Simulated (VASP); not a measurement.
**SrCl2: accuracy against cost in the k-mesh and precision settings**

A convergence test on SrCl2: the k-mesh and precision settings. The atoms are off their equilibrium sites, so that forces can be compared too. The series runs use r2SCAN. The k-mesh tried: 2 2 2; 3 3 3; 4 4 4; 5 5 5; 7 7 7; 8 8 8; 10 10 10. The precision settings tried: PREC = Low; PREC = Medium; PREC = Normal; PREC = Single; PREC = Accurate; LREAL = Auto; ADDGRID = .TRUE.; LASPH = .TRUE.. The atoms of the start are displaced at random from the sites of a Fm-3m cell.

Program: VASP 6.6.1. Level of theory: r2SCAN; plane waves and PAW (Sr_sv, Cl). Results are calculated unless marked as measured.

**1. The starting structure**

Symmetry: P1, No. 1, triclinic system. Conventional cell: a = 4.933 Å, b = 4.933 Å, c = 4.933 Å, α = 60.00°, β = 60.00°, γ = 60.00°. Nearest to Sr lie 8 Cl at 2.96 to 3.10 Å. Cl has 4 Sr at 2.98 to 3.08 Å nearest. Nearest to Cl lie 4 Sr at 2.96 to 3.10 Å. Farther neighbours and most contacts between anions are not listed.

Coordinates:

```cif
data_structure
_symmetry_space_group_name_H-M 'P1'
_symmetry_Int_Tables_number 1
_cell_length_a 4.9333
_cell_length_b 4.9333
_cell_length_c 4.9333
_cell_angle_alpha 60.000
_cell_angle_beta 60.000
_cell_angle_gamma 60.000
_cell_volume 84.90
loop_
_atom_site_label
_atom_site_type_symbol
_atom_site_symmetry_multiplicity
_atom_site_Wyckoff_symbol
_atom_site_fract_x
_atom_site_fract_y
_atom_site_fract_z
_atom_site_occupancy
Sr1 Sr 1 a 0.01066 0.99028 0.99929 1
Cl1 Cl 1 a 0.24585 0.24941 0.24880 1
Cl2 Cl 1 a 0.74484 0.76038 0.74447 1
```

**2. K-mesh: 2 2 2**

The sum over the zone converges with the mesh, fast for insulators and slowly for metals. r2SCAN adds the kinetic-energy density, costs more than a GGA and is run with LASPH.

The input, INCAR:

```
SYSTEM = SrCl2
PREC = Accurate
ENCUT = 400
EDIFF = 1E-06
NELM = 100
ISMEAR = -1
SIGMA = 0.05
LREAL = .FALSE.
ALGO = Normal
METAGGA = R2SCAN
LASPH = .TRUE.
NBANDS = 18
LORBIT = 11
LWAVE = .FALSE.
LCHARG = .FALSE.
NCORE = 4
ISIF = 2
```

The input, POSCAR:

```
SrCl2
1.0
    0.0000000000      3.4883500000      3.4883500000
    3.4883500000      0.0000000000      3.4883500000
    3.4883500000      3.4883500000      0.0000000000
Sr Cl
1 2
Direct
   -0.0097240000     -0.0002240000     -0.0007080000
    0.2494120000      0.2559290000      0.2488050000
    0.7603750000      0.7503140000      0.7444680000
```

The input, KPOINTS:

```
Automatic mesh
0
Gamma
2 2 2
0 0 0
```

PAW data sets: Sr_sv and Cl (PBE family, release 64).

Run with:

```console
$ mpirun -np 4 vasp_std
```

What it wrote:

```text
[banner, memory and clock lines left out]
running    4 mpi-ranks, on    1 nodes
 distrk:  each k-point on    4 cores,    1 groups
 distr:  one band on    4 cores,    1 groups

 POSCAR found type information on POSCAR SrCl
 POSCAR found :  2 types and       3 ions
|                                                                             |
|               ----> ADVICE to this user running VASP <----                  |
|                                                                             |
|     You enforced a specific xc type in the INCAR file but a different       |
|     [... a line on the potential file left out ...]
|     I HOPE YOU KNOW WHAT YOU ARE DOING!                                     |
|                                                                             |

 LDA part: xc-table for (None), standard interpolation
 POSCAR, INCAR and KPOINTS ok, starting setup
 FFT: planning ... GRIDC
 FFT: planning ... GRID_SOFT
 FFT: planning ... GRID
 WAVECAR not read
 entering main loop
       N       E                     dE             d eps       ncg     rms          rms(c)
DAV:   1     0.902727176379E+02    0.90273E+02   -0.10400E+04   296   0.100E+03
DAV:   2    -0.354778086709E+02   -0.12575E+03   -0.12347E+03   390   0.210E+02
DAV:   3    -0.422164345349E+02   -0.67386E+01   -0.67199E+01   348   0.498E+01
DAV:   4    -0.425120296376E+02   -0.29560E+00   -0.29501E+00   502   0.897E+00
DAV:   5    -0.425150676294E+02   -0.30380E-02   -0.30376E-02   422   0.941E-01    0.118E+01
DAV:   6    -0.356580399087E+02    0.68570E+01   -0.22391E+00   480   0.945E+00    0.727E+00
DAV:   7    -0.356314376419E+02    0.26602E-01   -0.59554E-01   370   0.468E+00    0.262E+00
DAV:   8    -0.356406938166E+02   -0.92562E-02   -0.33187E-02   396   0.136E+00    0.902E-01
DAV:   9    -0.356413773783E+02   -0.68356E-03   -0.11412E-02   330   0.603E-01    0.226E-01
DAV:  10    -0.356418039042E+02   -0.42653E-03   -0.43021E-04   400   0.128E-01    0.890E-02
DAV:  11    -0.356422290369E+02   -0.42513E-03   -0.30014E-04   320   0.128E-01    0.353E-02
DAV:  12    -0.356422419450E+02   -0.12908E-04   -0.79493E-06   456   0.187E-02    0.930E-03
DAV:  13    -0.356422456660E+02   -0.37210E-05   -0.37107E-06   292   0.123E-02    0.219E-03
DAV:  14    -0.356422456214E+02    0.44658E-07   -0.13218E-07   328   0.226E-03
   1 F= -.35642246E+02 E0= -.35642246E+02  d E =-.164902E-10
```

The job ended after 7.4 s (4 MPI ranks of Intel Xeon 6975P-C (Granite Rapids), shared host; peak memory 0.46 GiB; 22 s of CPU time).

Lines that name or quote the potential files are left out of all logs, and their timing lines are given in words.

From OUTCAR (step 2):

```text
ion  position               nearest neighbor table
   1  0.990  1.000  0.999-   3 2.96   2 2.98   2 3.00   3 3.00   2 3.02   3 3.02   2 3.08   3 3.10

  LATTYP: Found a face centered cubic cell.
 ALAT       =     6.9767000000

 Subroutine GETGRP returns: Found  1 space group operations
 (whereof  1 operations were pure point group operations)

The static configuration has the point symmetry C_1 .

 Found      8 irreducible k-points:

   k-points           NKPTS =      8   k-points in BZ     NKDIM =      8   number of bands    NBANDS=     18

   dimension x,y,z NGX =    32 NGY =   32 NGZ =   32
   dimension x,y,z NGXF=    64 NGYF=   64 NGZF=   64

   ENCUT  =  400.0 eV  29.40 Ry    5.42 a.u.   8.04  8.04  8.04*2*pi/ulx,y,z

   NELECT =      24.0000    total number of electrons

 k-points in reciprocal lattice and weights: Automatic mesh
   0.00000000  0.00000000  0.00000000       0.125
   0.50000000  0.00000000  0.00000000       0.125
   0.00000000  0.50000000  0.00000000       0.125
   0.00000000  0.00000000  0.50000000       0.125
   0.50000000  0.50000000  0.50000000       0.125
   0.50000000  0.50000000  0.00000000       0.125
   0.00000000  0.50000000  0.50000000       0.125
   0.50000000  0.00000000  0.50000000       0.125

 average (electrostatic) potential at core
       1 -43.3385       2 -96.4328       3 -96.4329

 E-fermi :   1.0373

 k-point     1 :       0.0000    0.0000    0.0000
  band No.  band energies     occupation
    ...
      8      -2.3656      2.00000
      9      -2.3389      2.00000
     10      -0.5608      2.00000
     11      -0.5582      2.00000
     12      -0.5540      2.00000
     13       5.7463      0.00000
     14       6.4695      0.00000
     15       6.4839      0.00000
     16       9.3256      0.00000
     17       9.3408      0.00000
    ...

 k-point     2 :       0.5000    0.0000    0.0000
  band No.  band energies     occupation
    ...
      8      -1.8279      2.00000
      9      -1.6660      2.00000
     10      -1.5609      2.00000
     11      -1.2515      2.00000
     12      -1.2290      2.00000
     13       7.0713      0.00000
     14       7.0889      0.00000
     15       7.8610      0.00000
     16       8.2775      0.00000
     17       9.1978      0.00000
    ...

 k-point     3 :       0.0000    0.5000    0.0000
  band No.  band energies     occupation
    ...
      8      -1.7416      2.00000
      9      -1.6965      2.00000
     10      -1.5393      2.00000
     11      -1.3296      2.00000
     12      -1.2592      2.00000
     13       7.0430      0.00000
     14       7.0872      0.00000
     15       7.9508      0.00000
     16       8.0576      0.00000
     17       9.0633      0.00000
    ...

  Total        0.3263366      0.3160262      0.3055044      0.0537623     -0.0605503      0.0672125
  in kB        6.1586593      5.9640811      5.7655113      1.0146085     -1.1427124      1.2684408
  external PRESSURE =       5.9627506 kB  Pullay stress =       0.0000000 kB

  energy-cutoff  :      400.00
  volume of cell :       84.90
      direct lattice vectors                 reciprocal lattice vectors
     0.000000000  3.488350000  3.488350000    -0.143334241  0.143334241  0.143334241
     3.488350000  0.000000000  3.488350000     0.143334241 -0.143334241  0.143334241
     3.488350000  3.488350000  0.000000000     0.143334241  0.143334241 -0.143334241

 POSITION                                       TOTAL-FORCE (eV/Angst)
 -----------------------------------------------------------------------------------
      6.97345      6.94031      6.94200         0.019059      0.108128      0.172223
      1.76069      1.73796      1.76281        -0.072987     -0.002414     -0.046132
      5.21432      5.24942      5.26981         0.053928     -0.105714     -0.126091
 -----------------------------------------------------------------------------------
    total drift:                               -0.003635      0.003930      0.002387

  FREE ENERGIE OF THE ION-ELECTRON SYSTEM (eV)
  ---------------------------------------------------
  free  energy   TOTEN  =       -35.6422456214 eV

  energy  without entropy=      -35.6422456213  energy(sigma->0) =      -35.64224562

 total charge
# of ion       s       p       d       tot
------------------------------------------
    1        1.995   5.860   0.136   7.991
    2        1.598   3.619   0.000   5.217
    3        1.598   3.619   0.000   5.218
--------------------------------------------------
tot          5.192  13.098   0.136  18.426

[... 3 further parts left out ...]
```

The gap is read on the k-mesh alone, so it is an upper bound where the band edges lie off the mesh. The PAW data sets were made with PBE, which is usual practice but a small mismatch for other functionals.

This step gave:

| Item | Value |
| --- | --- |
| SCF cycles | 14 |
| electrons | 24 |
| bands | 18 |
| irreducible k-points | 8 |
| symmetry operations | 1 |
| free energy (TOTEN) | -35.64 eV |
| Fermi energy | 1.037 eV |
| pressure | 0.5963 GPa |
| metallic | no |
| valence top at k | 0, 0.5, 0.5 |
| conduction bottom at k | 0, 0, 0 |
| least direct gap at k | 0, 0.5, 0.5 |
| gap on the k-mesh | 5.946 eV |
| least direct gap on the k-mesh | 5.971 eV |

The series starts at -11.8807 eV an atom and 0.60 GPa, after 14 cycles in 7.4 s.

**3. K-mesh: 3 3 3**

INCAR: that of step 2 with these lines changed.

```diff
@@ -15,3 +15,4 @@
 LCHARG = .FALSE.
-NCORE = 4
+KPAR = 2
+NCORE = 2
 ISIF = 2
```

POSCAR is that of step 2.

The input, KPOINTS:

```
Automatic mesh
0
Gamma
3 3 3
0 0 0
```

Run with:

```console
$ mpirun -np 4 vasp_std
```

What it wrote:

```text
[banner, memory and clock lines left out]
running    4 mpi-ranks, on    1 nodes
[...]
[... a notice as in an earlier step ...]

 LDA part: xc-table for (None), standard interpolation
 POSCAR, INCAR and KPOINTS ok, starting setup
[...]
entering main loop
       N       E                     dE             d eps       ncg     rms          rms(c)
DAV:   1     0.101473855246E+03    0.10147E+03   -0.10275E+04   504   0.996E+02
DAV:   2    -0.341755916606E+02   -0.13565E+03   -0.13159E+03   674   0.217E+02
DAV:   3    -0.423156159193E+02   -0.81400E+01   -0.81166E+01   716   0.538E+01
DAV:   4    -0.425520563103E+02   -0.23644E+00   -0.23596E+00   814   0.784E+00
[...]
DAV:  12    -0.356754499078E+02   -0.11064E-04   -0.86438E-06   800   0.195E-02    0.839E-03
DAV:  13    -0.356754553048E+02   -0.53970E-05   -0.52903E-06   564   0.154E-02    0.350E-03
DAV:  14    -0.356754552825E+02    0.22313E-07   -0.16522E-07   600   0.276E-03
   1 F= -.35675455E+02 E0= -.35675455E+02  d E =-.373148E-10
```

Run time: 9.8 s. Hardware: 4 MPI ranks; peak memory 0.61 GiB.

From OUTCAR (step 3):

```text
  Total        0.2146941      0.2046450      0.1944251      0.0523744     -0.0583850      0.0654069
  in kB        4.0517311      3.8620825      3.6692125      0.9884161     -1.1018489      1.2343662
  external PRESSURE =       3.8610087 kB  Pullay stress =       0.0000000 kB

 POSITION                                       TOTAL-FORCE (eV/Angst)
 -----------------------------------------------------------------------------------
      6.97345      6.94031      6.94200         0.019202      0.113677      0.180457
      1.76069      1.73796      1.76281        -0.074390     -0.004483     -0.049637
      5.21432      5.24942      5.26981         0.055189     -0.109194     -0.130820
 -----------------------------------------------------------------------------------
    total drift:                               -0.003609      0.004092      0.002440

  FREE ENERGIE OF THE ION-ELECTRON SYSTEM (eV)
  ---------------------------------------------------
  free  energy   TOTEN  =       -35.6754552825 eV

  energy  without entropy=      -35.6754552825  energy(sigma->0) =      -35.67545528

[... 1 part as in an earlier step ...]

[... 2 further parts left out ...]
[key lines of the parts left out:]
E-fermi :   0.8109
```

Against the run before the energy moves by -11.07 meV an atom and the pressure by -0.21 GPa, after 14 cycles in 9.8 s.

**4. K-mesh: 4 4 4**

INCAR: that of step 3 with these lines changed.

```diff
@@ -15,4 +15,3 @@
 LCHARG = .FALSE.
-KPAR = 2
-NCORE = 2
+KPAR = 4
 ISIF = 2
```

POSCAR is that of step 3.

The input, KPOINTS:

```
Automatic mesh
0
Gamma
4 4 4
0 0 0
```

Run with:

```console
$ mpirun -np 4 vasp_std
```

What it wrote:

```text
[banner, memory and clock lines left out]
running    4 mpi-ranks, on    1 nodes
[...]
[... a notice as in an earlier step ...]

 LDA part: xc-table for (None), standard interpolation
 POSCAR, INCAR and KPOINTS ok, starting setup
[...]
entering main loop
       N       E                     dE             d eps       ncg     rms          rms(c)
DAV:   1     0.980844426726E+02    0.98084E+02   -0.10128E+04  1296   0.992E+02
DAV:   2    -0.344152237857E+02   -0.13250E+03   -0.12953E+03  1678   0.215E+02
DAV:   3    -0.423461129316E+02   -0.79309E+01   -0.79053E+01  1880   0.533E+01
DAV:   4    -0.425522221649E+02   -0.20611E+00   -0.20563E+00  2048   0.767E+00
[...]
DAV:  12    -0.356761305862E+02   -0.11487E-04   -0.78946E-06  2060   0.192E-02    0.885E-03
DAV:  13    -0.356761352371E+02   -0.46509E-05   -0.44609E-06  1444   0.142E-02    0.346E-03
DAV:  14    -0.356761352243E+02    0.12779E-07   -0.13768E-07  1612   0.262E-03
   1 F= -.35676135E+02 E0= -.35676135E+02  d E =-.522229E-11
```

Run time: 17 s. Hardware: 4 MPI ranks; peak memory 0.76 GiB.

Parts of OUTCAR (step 4):

```text
  Total        0.2126544      0.2025923      0.1923428      0.0523188     -0.0583063      0.0653358
  in kB        4.0132372      3.8233443      3.6299151      0.9873659     -1.1003627      1.2330235
  external PRESSURE =       3.8221655 kB  Pullay stress =       0.0000000 kB

 POSITION                                       TOTAL-FORCE (eV/Angst)
 -----------------------------------------------------------------------------------
      6.97345      6.94031      6.94200         0.019215      0.113796      0.180635
      1.76069      1.73796      1.76281        -0.074488     -0.004464     -0.049663
      5.21432      5.24942      5.26981         0.055273     -0.109332     -0.130972
 -----------------------------------------------------------------------------------
    total drift:                               -0.003614      0.004079      0.002411

  FREE ENERGIE OF THE ION-ELECTRON SYSTEM (eV)
  ---------------------------------------------------
  free  energy   TOTEN  =       -35.6761352243 eV

  energy  without entropy=      -35.6761352243  energy(sigma->0) =      -35.67613522

[... 1 part as in an earlier step ...]

[... 2 further parts left out ...]
[key lines of the parts left out:]
E-fermi :   0.9887
```

Against the run before the energy moves by -0.23 meV an atom while the pressure stays within 0.01 GPa, after 14 cycles in 17 s.

**5. K-mesh: 5 5 5**

INCAR is that of step 4.

POSCAR is that of step 4.

The input, KPOINTS:

```
Automatic mesh
0
Gamma
5 5 5
0 0 0
```

Run with:

```console
$ mpirun -np 4 vasp_std
```

What it wrote:

```text
[... set-up lines as in an earlier step ...]
 entering main loop
       N       E                     dE             d eps       ncg     rms          rms(c)
DAV:   1     0.100438994661E+03    0.10044E+03   -0.10166E+04  2268   0.994E+02
DAV:   2    -0.343404665688E+02   -0.13478E+03   -0.13105E+03  3000   0.218E+02
DAV:   3    -0.423360843256E+02   -0.79956E+01   -0.79730E+01  3228   0.538E+01
DAV:   4    -0.425529374626E+02   -0.21685E+00   -0.21639E+00  3628   0.768E+00
[...]
DAV:  12    -0.356762730377E+02   -0.11331E-04   -0.87387E-06  3754   0.200E-02    0.874E-03
DAV:  13    -0.356762780388E+02   -0.50011E-05   -0.47767E-06  2546   0.147E-02    0.322E-03
DAV:  14    -0.356762779877E+02    0.51097E-07   -0.14768E-07  2828   0.270E-03
   1 F= -.35676278E+02 E0= -.35676278E+02  d E =-.488950E-10
```

It took 25 s on 4 MPI ranks; peak memory 0.83 GiB; 82 s of CPU time.

Parts of OUTCAR (step 5):

```text
  Total        0.2110812      0.2010205      0.1907677      0.0523206     -0.0583254      0.0653498
  in kB        3.9835482      3.7936816      3.6001884      0.9874002     -1.1007239      1.2332884
  external PRESSURE =       3.7924727 kB  Pullay stress =       0.0000000 kB

 POSITION                                       TOTAL-FORCE (eV/Angst)
 -----------------------------------------------------------------------------------
      6.97345      6.94031      6.94200         0.019208      0.113802      0.180646
      1.76069      1.73796      1.76281        -0.074485     -0.004472     -0.049665
      5.21432      5.24942      5.26981         0.055277     -0.109330     -0.130981
 -----------------------------------------------------------------------------------
    total drift:                               -0.003604      0.004090      0.002422

  FREE ENERGIE OF THE ION-ELECTRON SYSTEM (eV)
  ---------------------------------------------------
  free  energy   TOTEN  =       -35.6762779877 eV

  energy  without entropy=      -35.6762779877  energy(sigma->0) =      -35.67627799

[... 1 part as in an earlier step ...]

[... 2 further parts left out ...]
[key lines of the parts left out:]
E-fermi :   0.8297
```

Against the run before the energy moves by -0.05 meV an atom while the pressure stays within 0.01 GPa, after 14 cycles in 25 s.

**6. K-mesh: 7 7 7**

INCAR is that of step 5.

POSCAR is that of step 5.

The input, KPOINTS:

```
Automatic mesh
0
Gamma
7 7 7
0 0 0
```

Run with:

```console
$ mpirun -np 4 vasp_std
```

What it wrote:

```text
[... set-up lines as in an earlier step ...]
 entering main loop
       N       E                     dE             d eps       ncg     rms          rms(c)
DAV:   1     0.986912669404E+02    0.98691E+02   -0.10152E+04  6192   0.996E+02
DAV:   2    -0.345704637824E+02   -0.13326E+03   -0.12986E+03  8094   0.216E+02
DAV:   3    -0.423501799442E+02   -0.77797E+01   -0.77569E+01  9038   0.534E+01
DAV:   4    -0.425528817854E+02   -0.20270E+00   -0.20218E+00  9766   0.748E+00
[...]
DAV:  12    -0.356762050984E+02   -0.10929E-04   -0.82435E-06  9906   0.196E-02    0.867E-03
DAV:  13    -0.356762101905E+02   -0.50921E-05   -0.48613E-06  7170   0.149E-02    0.364E-03
DAV:  14    -0.356762101629E+02    0.27630E-07   -0.14818E-07  7694   0.273E-03
   1 F= -.35676210E+02 E0= -.35676210E+02  d E =-.175494E-10
```

It took 56 s on 4 MPI ranks; peak memory 1.1 GiB; 3.2 min of CPU time.

Parts of OUTCAR (step 6):

```text
  Total        0.2119602      0.2018982      0.1916487      0.0523237     -0.0583216      0.0653464
  in kB        4.0001363      3.8102439      3.6168159      0.9874583     -1.1006521      1.2332236
  external PRESSURE =       3.8090654 kB  Pullay stress =       0.0000000 kB

 POSITION                                       TOTAL-FORCE (eV/Angst)
 -----------------------------------------------------------------------------------
      6.97345      6.94031      6.94200         0.019210      0.113798      0.180641
      1.76069      1.73796      1.76281        -0.074479     -0.004468     -0.049666
      5.21432      5.24942      5.26981         0.055269     -0.109330     -0.130976
 -----------------------------------------------------------------------------------
    total drift:                               -0.003613      0.004084      0.002421

  FREE ENERGIE OF THE ION-ELECTRON SYSTEM (eV)
  ---------------------------------------------------
  free  energy   TOTEN  =       -35.6762101629 eV

  energy  without entropy=      -35.6762101629  energy(sigma->0) =      -35.67621016

[... 1 part as in an earlier step ...]

[... 2 further parts left out ...]
[key lines of the parts left out:]
E-fermi :   0.8829
```

Against the run before the energy moves by +0.02 meV an atom while the pressure stays within 0.01 GPa, after 14 cycles in 56 s.

(Continued in part 2 of 3.)

[Lines on the potential files, build, host, timing and source positions are cut from VASP's logs without a mark.]

[Logs are printed without paths, hosts, clocks, repeated set-up lines and the standing remarks that a program may print on its own settings, such as how far it seeks lower states.]

[Hosts, paths, dates, database ids (printed as entryN), source tags and the programs' standing remarks are cut or masked in the printed files.]

[A measured line is paired with the nearest computed mode of its activity, which favours agreement.]

[In band tables of VASP the shares of atoms and orbitals are scaled to a sum of 1 inside the atoms' spheres.]
